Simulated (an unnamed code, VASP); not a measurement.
# CuRh2O4: VASP beside the unnamed code, part 2 of 2

Wanted: the spread between two codes on one cell, functional and k mesh.

VASP 6.6.1 and the unnamed code.

So far: Set-up; VASP: single point, PBE, DFT+U.

### Step 3. The unnamed code: single point, PBE, DFT+U

Level of this step: the unnamed code beside VASP: Kohn-Sham DFT, plane waves, PBE, DFT+U (unnamed code).

The unnamed code runs on its default PAW (the set named soft_2) files.

The same cell, functional, mesh and smearing now go to the unnamed code, which takes its cutoff from its data sets.

File input.yaml:

```yaml
crystal:
  lattice:
    - [-3.0878, 3.0878, 3.9503]
    - [3.0878, -3.0878, 3.9503]
    - [3.0878, 3.0878, -3.9503]
  atoms:
    - { symbol: Cu, position: [0.0, 0.0, 0.0], spin: 1.0 }
    - { symbol: Cu, position: [0.75, 0.25, 0.5], spin: 1.0 }
    - { symbol: Rh, position: [0.875, 0.625, 0.25], spin: 1.0 }
    - { symbol: Rh, position: [0.375, 0.625, 0.25], spin: -1.0 }
    - { symbol: Rh, position: [0.375, 0.625, 0.75], spin: 1.0 }
    - { symbol: Rh, position: [0.375, 0.125, 0.75], spin: -1.0 }
    - { symbol: O, position: [0.5856, 0.3663, 0.2193] }
    - { symbol: O, position: [0.1163, 0.397, 0.2807] }
    - { symbol: O, position: [0.147, 0.3663, 0.7807] }
    - { symbol: O, position: [0.1163, 0.8356, 0.7193] }
    - { symbol: O, position: [0.1644, 0.8837, 0.2807] }
    - { symbol: O, position: [0.6337, 0.4144, 0.7807] }
    - { symbol: O, position: [0.603, 0.8837, 0.7193] }
    - { symbol: O, position: [0.6337, 0.853, 0.2193] }
hamiltonian:
  xc: pbe
  pseudopotentials: { kind: paw }
  hubbard:
    sites:
      - { species: Cu, l: d, u_eff: 6.0 }
      - { species: Rh, l: d, u_eff: 2.0 }
magnetization:
  spin_polarized: true
kpoints:
  mp_grid: { grid: [6, 6, 6] }
scf:
  occupations: { method: fermi_dirac, width: 0.1 }
  n_extra_bands: 12
output:
  forces: true
  stress: true
  eigenvalues: true
```

On the command line:

```sh
dft run input.yaml --threads 4 --pin off --max-ram 9216MiB --backend cpu --events-out ev --progress --plain --runs-dir out
```

Numbers of over 12 decimals in the logs are rounded to 6 here.

The log of the run:

```text
Warning: the band count 89 (scf.n_extra_bands) hosts the net moment |M| = 2.0000 μB (N_el = 154) but caps the reachable moment at 2·n_bands − N_el = 24.0000 μB, below the 96 bands that the automatic rule leaves for it — a moment growing past the seed, or the majority channel's smearing tail, pins there with fewer empty majority states than that count leaves; raise or omit scf.n_extra_bands unless the cap is intended
Cu: projections on atomic orbitals take those of the free atom [Ne] 3s2 3p6 3d10 4s1, of charge +0.00 (hamiltonian.pseudopotentials.projection_atoms); the dataset's partial waves leave at most 2.0e-6 of an orbital's norm unspanned inside its sphere
Rh: projections on atomic orbitals take those of the free atom [Ar 3d10] 4s2 4p6 4d8 5s1, of charge +0.00 (hamiltonian.pseudopotentials.projection_atoms); the dataset's partial waves leave at most 8.9e-6 of an orbital's norm unspanned inside its sphere
O: projections on atomic orbitals take those of the free atom [He] 2s2 2p4, of charge +0.00 (hamiltonian.pseudopotentials.projection_atoms); the dataset's partial waves leave at most 1.9e-8 of an orbital's norm unspanned inside its sphere
scf.n_extra_bands = 12 over 77 filled bands (N_el = 154.0): the run solves 89 bands
Engine: dft, aarch64-unknown-linux-gnu
Pseudopotentials: kind: paw
Pseudopotential: Cu, paw, valence charge 19, recommended cutoff 420 eV (normal), Cu.paw
Pseudopotential: Rh, paw, valence charge 17, recommended cutoff 420 eV (normal), Rh.paw
Pseudopotential: O, paw, valence charge 6, recommended cutoff 420 eV (normal), O.paw
Functional definition: PBE
  parameter kappa = 0.804
  parameter beta = 0.066725
  exchange = pbe_x(kappa = kappa, mu = beta*pi^2/3)
  correlation = pbe_c(beta = beta)
Crystal: 14 atoms, lattice volume = 150.657 Å³
Basis set: ecut = 420 eV, 2941 PW (Γ), exchange–correlation on 80×80×80 points (8 copies of the dense FFT grid, shifted against one another)
Bands: 89, of which v1, the nominal top of the filled ones, is band 77 counted from 1 (76 counted from 0)
Symmetry: 8 space group operations
Space group: Imma (ITA 74), of the structure as read, at distance tolerance 5.3e-5 Å
Magnetic group: BNS 74.554 (UNI 652), of the structure as read, at distance tolerance 5.3e-5 Å
k-points: 46 of 216
Non-local potential: Cu, projectors of the file, l = 0: 3, l = 1: 2, l = 2: 3, l = 3: 1
Non-local potential: Rh, projectors of the file, l = 0: 3, l = 1: 2, l = 2: 2, l = 3: 1
Non-local potential: O, projectors of the file, l = 0: 2, l = 1: 2, l = 2: 1
PAW form: soft (Blöchl's): semilocal exchange-correlation on the pseudo side does not see the compensation charge
PAW one-centre angular grid: Cu, 590 points (default); XC on 64 Gauss nodes
PAW one-centre angular grid: Rh, 590 points (default); XC on 64 Gauss nodes
PAW one-centre angular grid: O, 110 points (default); XC on 64 Gauss nodes
Initial density: superposition of atomic densities (chi_scale 0.1, normalization cell, long waves kept (reshape's long-wave potential 0.06 eV rms))
Starting moments: Σ|m| = 6 μB on 6 of 14 sites
Initial wavefunctions: pseudopotential atomic-orbital guess
Functional: x = pbe(κ = 0.804, μ = 0.219515), c = pbe(β = 0.066725)
SCF iter   1: F=—  HF=-43384.236733 eV  |F-HF|=—  |Δ(HF+E_count)|=         —  Δρ=1.22e-1 (↑6.68e-2 ↓1.22e-1)  dr2=2.17e1  dr2_m=5.21e0  M=0.067 μB ∫|m|=2.102 μB  β_m=0.30  ethr=3.10e-3  ⟨swp⟩=5.7  Hψ=26885  notcnv=0
preconditioner: auto → Kerker (q_TF=auto, 2.738 Å⁻¹)  [metal: Δε(μ)=0.002 eV  Ē_g=9.834 eV  σ=0.100 eV  W_gap=0.01  n_scr=58 (ndim 8)  ℏωp=31.1 eV  f_vac=0.006  D(μ)=10.95/eV (n_scr^D=128)]
spin=Collinear: Kerker preconditioning applied to the charge; magnetization (m = ρ↑ − ρ↓) channel mixes plain (no charge-response kernel on spin).
SCF iter   2: F=—  HF=-43382.761748 eV  |F-HF|=—  |Δ(HF+E_count)|=    1.47e0  Δρ=7.20e-2 (↑5.27e-2 ↓7.20e-2)  dr2=6.84e0  dr2_m=2.60e0  M=0.135 μB ∫|m|=1.891 μB  β_m=0.30  ethr=3.10e-3  ⟨swp⟩=2.1  Hψ=17748  notcnv=0  defer=16
SCF iter   3: F=—  HF=-43382.563830 eV  |F-HF|=—  |Δ(HF+E_count)|=   1.98e-1  Δρ=4.17e-2 (↑4.17e-2 ↓3.14e-2)  dr2=8.41e-1  dr2_m=1.18e0  M=0.419 μB ∫|m|=1.646 μB  β_m=0.30  ethr=3.10e-3  ⟨swp⟩=2.0  Hψ=12052  notcnv=0  defer=62
SCF iter   4: F=—  HF=-43383.177944 eV  |F-HF|=—  |Δ(HF+E_count)|=   6.14e-1  Δρ=3.48e-2 (↑1.78e-2 ↓3.48e-2)  dr2=1.48e0  dr2_m=7.57e-1  M=0.293 μB ∫|m|=1.443 μB  β_m=0.30  ethr=5.46e-4  ⟨swp⟩=2.0  Hψ=17541  notcnv=0  defer=67
SCF iter   5: F=—  HF=-43383.260518 eV  |F-HF|=—  |Δ(HF+E_count)|=   8.26e-2  Δρ=2.33e-2 (↑2.33e-2 ↓1.49e-2)  dr2=5.28e-1  dr2_m=3.24e-1  M=0.617 μB ∫|m|=1.266 μB  β_m=0.30  ethr=5.46e-4  ⟨swp⟩=2.0  Hψ=13761  notcnv=0  defer=69
SCF iter   6: F=—  HF=-43383.436125 eV  |F-HF|=—  |Δ(HF+E_count)|=   1.76e-1  Δρ=1.49e-2 (↑1.49e-2 ↓1.12e-2)  dr2=1.03e-1  dr2_m=1.94e-1  M=0.679 μB ∫|m|=1.154 μB  β_m=0.30  ethr=3.43e-4  ⟨swp⟩=1.9  Hψ=10051  notcnv=0  defer=65
SCF iter   7: F=—  HF=-43383.536156 eV  |F-HF|=—  |Δ(HF+E_count)|=   1.00e-1  Δρ=1.12e-2 (↑1.12e-2 ↓1.01e-2)  dr2=1.72e-1  dr2_m=1.14e-1  M=0.827 μB ∫|m|=1.120 μB  β_m=0.30  ethr=6.69e-5  ⟨swp⟩=2.3  Hψ=14388  notcnv=0  defer=65
Mixer restart at iter 7: flushing history
[...]
SCF iter  22: F=-43383.823466 eV  HF=-43383.823466 eV  |F-HF|=4.02e-9  |Δ(HF+E_count)|=   3.07e-9  Δρ=3.31e-6 (↑2.07e-6 ↓3.31e-6)  dr2=3.64e-8  dr2_m=3.06e-9  M=1.811 μB ∫|m|=1.878 μB  β_m=0.95  ethr=6.49e-11  ⟨swp⟩=8.2  Hψ=32313  notcnv=0
SCF iter  23: F=-43383.823466 eV  HF=-43383.823466 eV  |F-HF|=3.73e-9  |Δ(HF+E_count)|=   1.65e-8  Δρ=1.40e-6 (↑1.19e-6 ↓1.40e-6)  dr2=7.81e-9  dr2_m=3.13e-10  M=1.811 μB ∫|m|=1.878 μB  ethr=2.36e-11  ⟨swp⟩=2.0  Hψ=25178  notcnv=0
SCF 1 converged in 23 iterations: F = -43383.823466 eV  dr2 = 7.81e-9
  greatest PAW one-centre occupation: 1.000 electrons in one spin orbital (limit 2), on the Cu atom at site 1 (counted from 0), in its partial waves of l = 0
Symmetry: 4 space group operations
k-points: 46 of 216 (time reversal used)
Initial density: read from a saved state, or passed on in memory by an earlier SCF of this step, an earlier step, the calling program or the single point that the run made first
Starting moments: Σ|m| = 6 μB on 6 of 14 sites; this step starts from the density that it was given
Initial wavefunctions: those read from a saved state, or passed on in memory by an earlier step or the calling program
iter 1 solved again at ethr=5.09e-12 eV; its pass at ethr=6.49e-7 eV (dr2=7.84e-9 eV) is discarded
SCF iter   1: F=—  HF=-43383.823466 eV  |F-HF|=—  |Δ(HF+E_count)|=         —  Δρ=1.40e-6 (↑1.19e-6 ↓1.40e-6)  dr2=7.84e-9  dr2_m=3.14e-10  M=1.811 μB ∫|m|=1.878 μB  ethr=5.09e-12  ⟨swp⟩=1.0  Hψ=32960  notcnv=0
preconditioner: auto → Kerker (q_TF=auto, 2.738 Å⁻¹)  [metal: Δε(μ)=0.050 eV  Ē_g=9.511 eV  σ=0.100 eV  W_gap=0.12  n_scr=58 (ndim 8)  ℏωp=31.1 eV  f_vac=0.052  D(μ)=3.18/eV (n_scr^D=14)]
spin=Collinear: Kerker preconditioning applied to the charge; magnetization (m = ρ↑ − ρ↓) channel mixes plain (no charge-response kernel on spin).
SCF iter   2: F=—  HF=-43383.823470 eV  |F-HF|=—  |Δ(HF+E_count)|=   4.54e-6  Δρ=1.41e-4 (↑3.82e-5 ↓1.41e-4)  dr2=4.87e-5  dr2_m=4.39e-6  M=1.810 μB ∫|m|=1.877 μB  ethr=6.49e-7  ⟨swp⟩=1.0  Hψ=22983  notcnv=0
SCF iter   3: F=—  HF=-43383.823466 eV  |F-HF|=—  |Δ(HF+E_count)|=   4.46e-6  Δρ=2.55e-5 (↑3.61e-6 ↓2.55e-5)  dr2=1.11e-6  dr2_m=1.74e-7  M=1.811 μB ∫|m|=1.878 μB  ethr=4.54e-8  ⟨swp⟩=1.0  Hψ=16744  notcnv=0
SCF iter   4: F=-43383.823466 eV  HF=-43383.823466 eV  |F-HF|=3.48e-9  |Δ(HF+E_count)|=   7.61e-8  Δρ=1.16e-6 (↑6.43e-7 ↓1.16e-6)  dr2=4.33e-9  dr2_m=3.06e-10  M=1.811 μB ∫|m|=1.878 μB  ethr=6.49e-11  ⟨swp⟩=1.0  Hψ=16744  notcnv=0
an SCF along what the orbitals of the run's state read of its open shells (or to have them read: on a GPU, or by another smearing), with 4 of the crystal's symmetry operations given up, reached no lower state that the run goes on to. This is no proof of a minimum
SCF converged after 23 iterations
an eigenvalue changed by more than its tolerance at an iteration that met the thresholds in force, so the SCF went on 1 time: the last check found none over its tolerance
Magnetization: 1.8111 μB (77.9055 up, 76.0945 down)
Absolute magnetization: 1.8554 μB (∫|ρ↑−ρ↓|, with the PAW one-centre terms)
Spin contamination: 0.0543 ħ² per cell (⟨S²⟩ above its minimum at these occupations)
Per-site moments (μB) at R_I (Å): [(0.435750, 0.809305), (0.435750, 0.809305), (0.077918, 0.846722), (0.077917, 0.846722), (0.077918, 0.846722), (0.077917, 0.846722), (0.062907, 0.809305), (0.062907, 0.809305), (0.062907, 0.809305), (0.062907, 0.809305), (0.062907, 0.809305), (0.062907, 0.809305), (0.062907, 0.809305), (0.062907, 0.809305)]
Free energy (F): -43383.823466 eV
Harris-Foulkes:  -43383.823466 eV  (|F-HF|=3.73e-9)
Internal energy: -43383.699001 eV  (E = F + TS)
E sigma→0 (E₀):  -43383.761233 eV
Entropy (-TS):   -0.124465 eV (-8.890 meV/atom)
Fermi energy:    12.743756 eV
--- Per-component energies (eV) ---
  E_band       = -1681.160234
  E_kinetic    = 4279.413966
  E_local      = -20035.857556  (includes V_loc(G=0)·N_el)
  E_nonlocal   = 2604.292439
  E_hartree    = 7957.876290
  E_xc         = -1645.134353
  E_vxc        = -2083.063334  (∫ρ·V_xc dr)
  E_hubbard    = 6.423918  (on-site DFT+U / exact-exchange correction)
  E_vhub       = -74.297541  (the Hubbard potential's part of the band-sum identity)
  E_paw        = -18946.403179  (= ΣΔE_a)
  E_vpaw       = -2287.416485  (= ΣTr[D̂ρ^β])
  E_aug_tail   = 0.024607  (compensation charges beyond the density's cutoff)
  E_ewald      = -17604.335132
  E_smearing   = -0.124465  (= −TS)
  E_closure    = 0.000000  (closes the sum)
  Σ components = -43383.823466   (vs F -43383.823466, Δ=0.00e0)
--- Forces (eV/Å), atoms counted from 1 ---
  atom   1  Cu     0.00000000     0.00000000     0.00003662
  atom   2  Cu     0.00000000     0.00000000    -0.00003662
  atom   3  Rh     0.00000000    -0.00000000     0.00000000
  atom   4  Rh     0.00000000     0.00000000     0.00000000
  atom   5  Rh     0.00000000     0.00000000     0.00000000
  atom   6  Rh     0.00000000     0.00000000     0.00000000
  atom   7  O      0.00000000    -0.68822942     0.39128409
  atom   8  O      0.68823565    -0.00000000     0.39127960
  atom   9  O      0.00000000     0.68822942     0.39128409
  atom  10  O     -0.68823565     0.00000000     0.39127960
  atom  11  O      0.00000000     0.68822942    -0.39128409
  atom  12  O      0.68823565     0.00000000    -0.39127960
  atom  13  O      0.00000000    -0.68822942    -0.39128409
  atom  14  O     -0.68823565     0.00000000    -0.39127960
  max |Σ_I F_I| component: 1.67e-16 eV/Å
--- Stress (GPa, compression-positive) ---
        6.090355       0.000000       0.000000
        0.000000       6.090531       0.000000
        0.000000       0.000000       6.062395
  P = ⅓ Tr σ = 6.0811 GPa (60.811 kbar)
--- Band table (eV; the first three rows and the last of 92) ---
  k-point 0 ↑: bands = [... 73 lower, 11.3881, 11.8317, 12.1456, 12.1456, 12.5067, 15.3323, 15.3323, 15.5813, ... 8 higher]
  k-point 1 ↑: bands = [... 73 lower, 11.6064, 11.8876, 12.1431, 12.1591, 12.5353, 15.0314, 15.3376, 15.4517, ... 8 higher]
  k-point 2 ↑: bands = [... 73 lower, 12.0278, 12.0748, 12.2694, 12.2716, 12.5993, 14.4692, 14.9203, 15.1067, ... 8 higher]
  k-point 45 ↓: bands = [... 73 lower, 11.9364, 12.5622, 12.5622, 13.3297, 13.3297, 14.3408, 14.3408, 15.1734, ... 8 higher]
Occupation matrices written to <dir>
```

Run time: 4 min. Hardware: 4 threads of Arm Neoverse V1, shared host; peak memory 4 GiB; 16 min of CPU time.

The run ends at a pressure of 6.08 GPa, with forces up to 0.79 eV/Å.

### Step 4. Differences

Known differences besides the PAW data sets themselves: U acts on the PAW sphere in VASP and on atomic orbitals in the unnamed code, so only states and trends compare; the data sets hold 154 valence electrons in the unnamed code (default PAW (the set named soft_2) files) and 130 in VASP; the cutoff is 420 eV in the unnamed code and 480 eV in VASP (PREC = Normal); site moments are counted in spheres of each program's own size. Total energies have different zeros and are not compared.

The two programs side by side:

```
          quantity  unnamed  VASP  difference
    pressure (GPa)    6.08  4.29       +1.79
 total moment (μB)    1.81  1.93       -0.12
moment on Cu1 (μB)    0.44  0.61       -0.17
moment on Cu2 (μB)    0.44  0.61       -0.17
moment on Rh3 (μB)    0.08  0.07       +0.01
moment on Rh4 (μB)    0.08  0.07       +0.01
moment on Rh5 (μB)    0.08  0.07       +0.01
moment on Rh6 (μB)    0.08  0.07       +0.01
 moment on O7 (μB)    0.06  0.05       +0.01
 moment on O8 (μB)    0.06  0.05       +0.01
```

Forces on 10 of the 14 atoms, picked by the larger force of the two programs (eV/Å; atoms numbered as in POSCAR):

```
atom        unnamed x, y, z           VASP x, y, z
 Cu1    0.000, 0.000, 0.000    0.000, 0.000, 0.000
 Cu2    0.000, 0.000, 0.000    0.000, 0.000, 0.000
  O7   0.000, -0.688, 0.391   0.000, -0.339, 0.157
  O8    0.688, 0.000, 0.391    0.339, 0.000, 0.157
  O9    0.000, 0.688, 0.391    0.000, 0.339, 0.157
 O10   -0.688, 0.000, 0.391   -0.339, 0.000, 0.157
 O11   0.000, 0.688, -0.391   0.000, 0.339, -0.157
 O12   0.688, 0.000, -0.391   0.339, 0.000, -0.157
 O13  0.000, -0.688, -0.391  0.000, -0.339, -0.157
 O14  -0.688, 0.000, -0.391  -0.339, 0.000, -0.157
```

The forces differ by 183 meV/Å r.m.s., which is 112.5 % of the r.m.s. force of 0.16 eV/Å (both taken over all components). The unnamed code's pressure holds a Pulay correction of 0.76 GPa; VASP's holds none.

### Step 5. Results

```
difference in moment on Cu1 (single point, PBE, DFT+U) : -0.17 μB
```

In words: The difference in moment on Cu1 is -0.17 μB (single point, PBE, DFT+U). How closely two codes agree says nothing of how well the functional describes the real material.

[Lines on the potential files, build, host, timing and source positions are cut from VASP's logs without a mark.]

[Logs are printed without paths, hosts, clocks, repeated set-up lines and the standing remarks that a program may print on its own settings, such as how far it seeks lower states.]

[Hosts, paths, dates, database ids (printed as entryN), source tags and the programs' standing remarks are cut or masked in the printed files.]
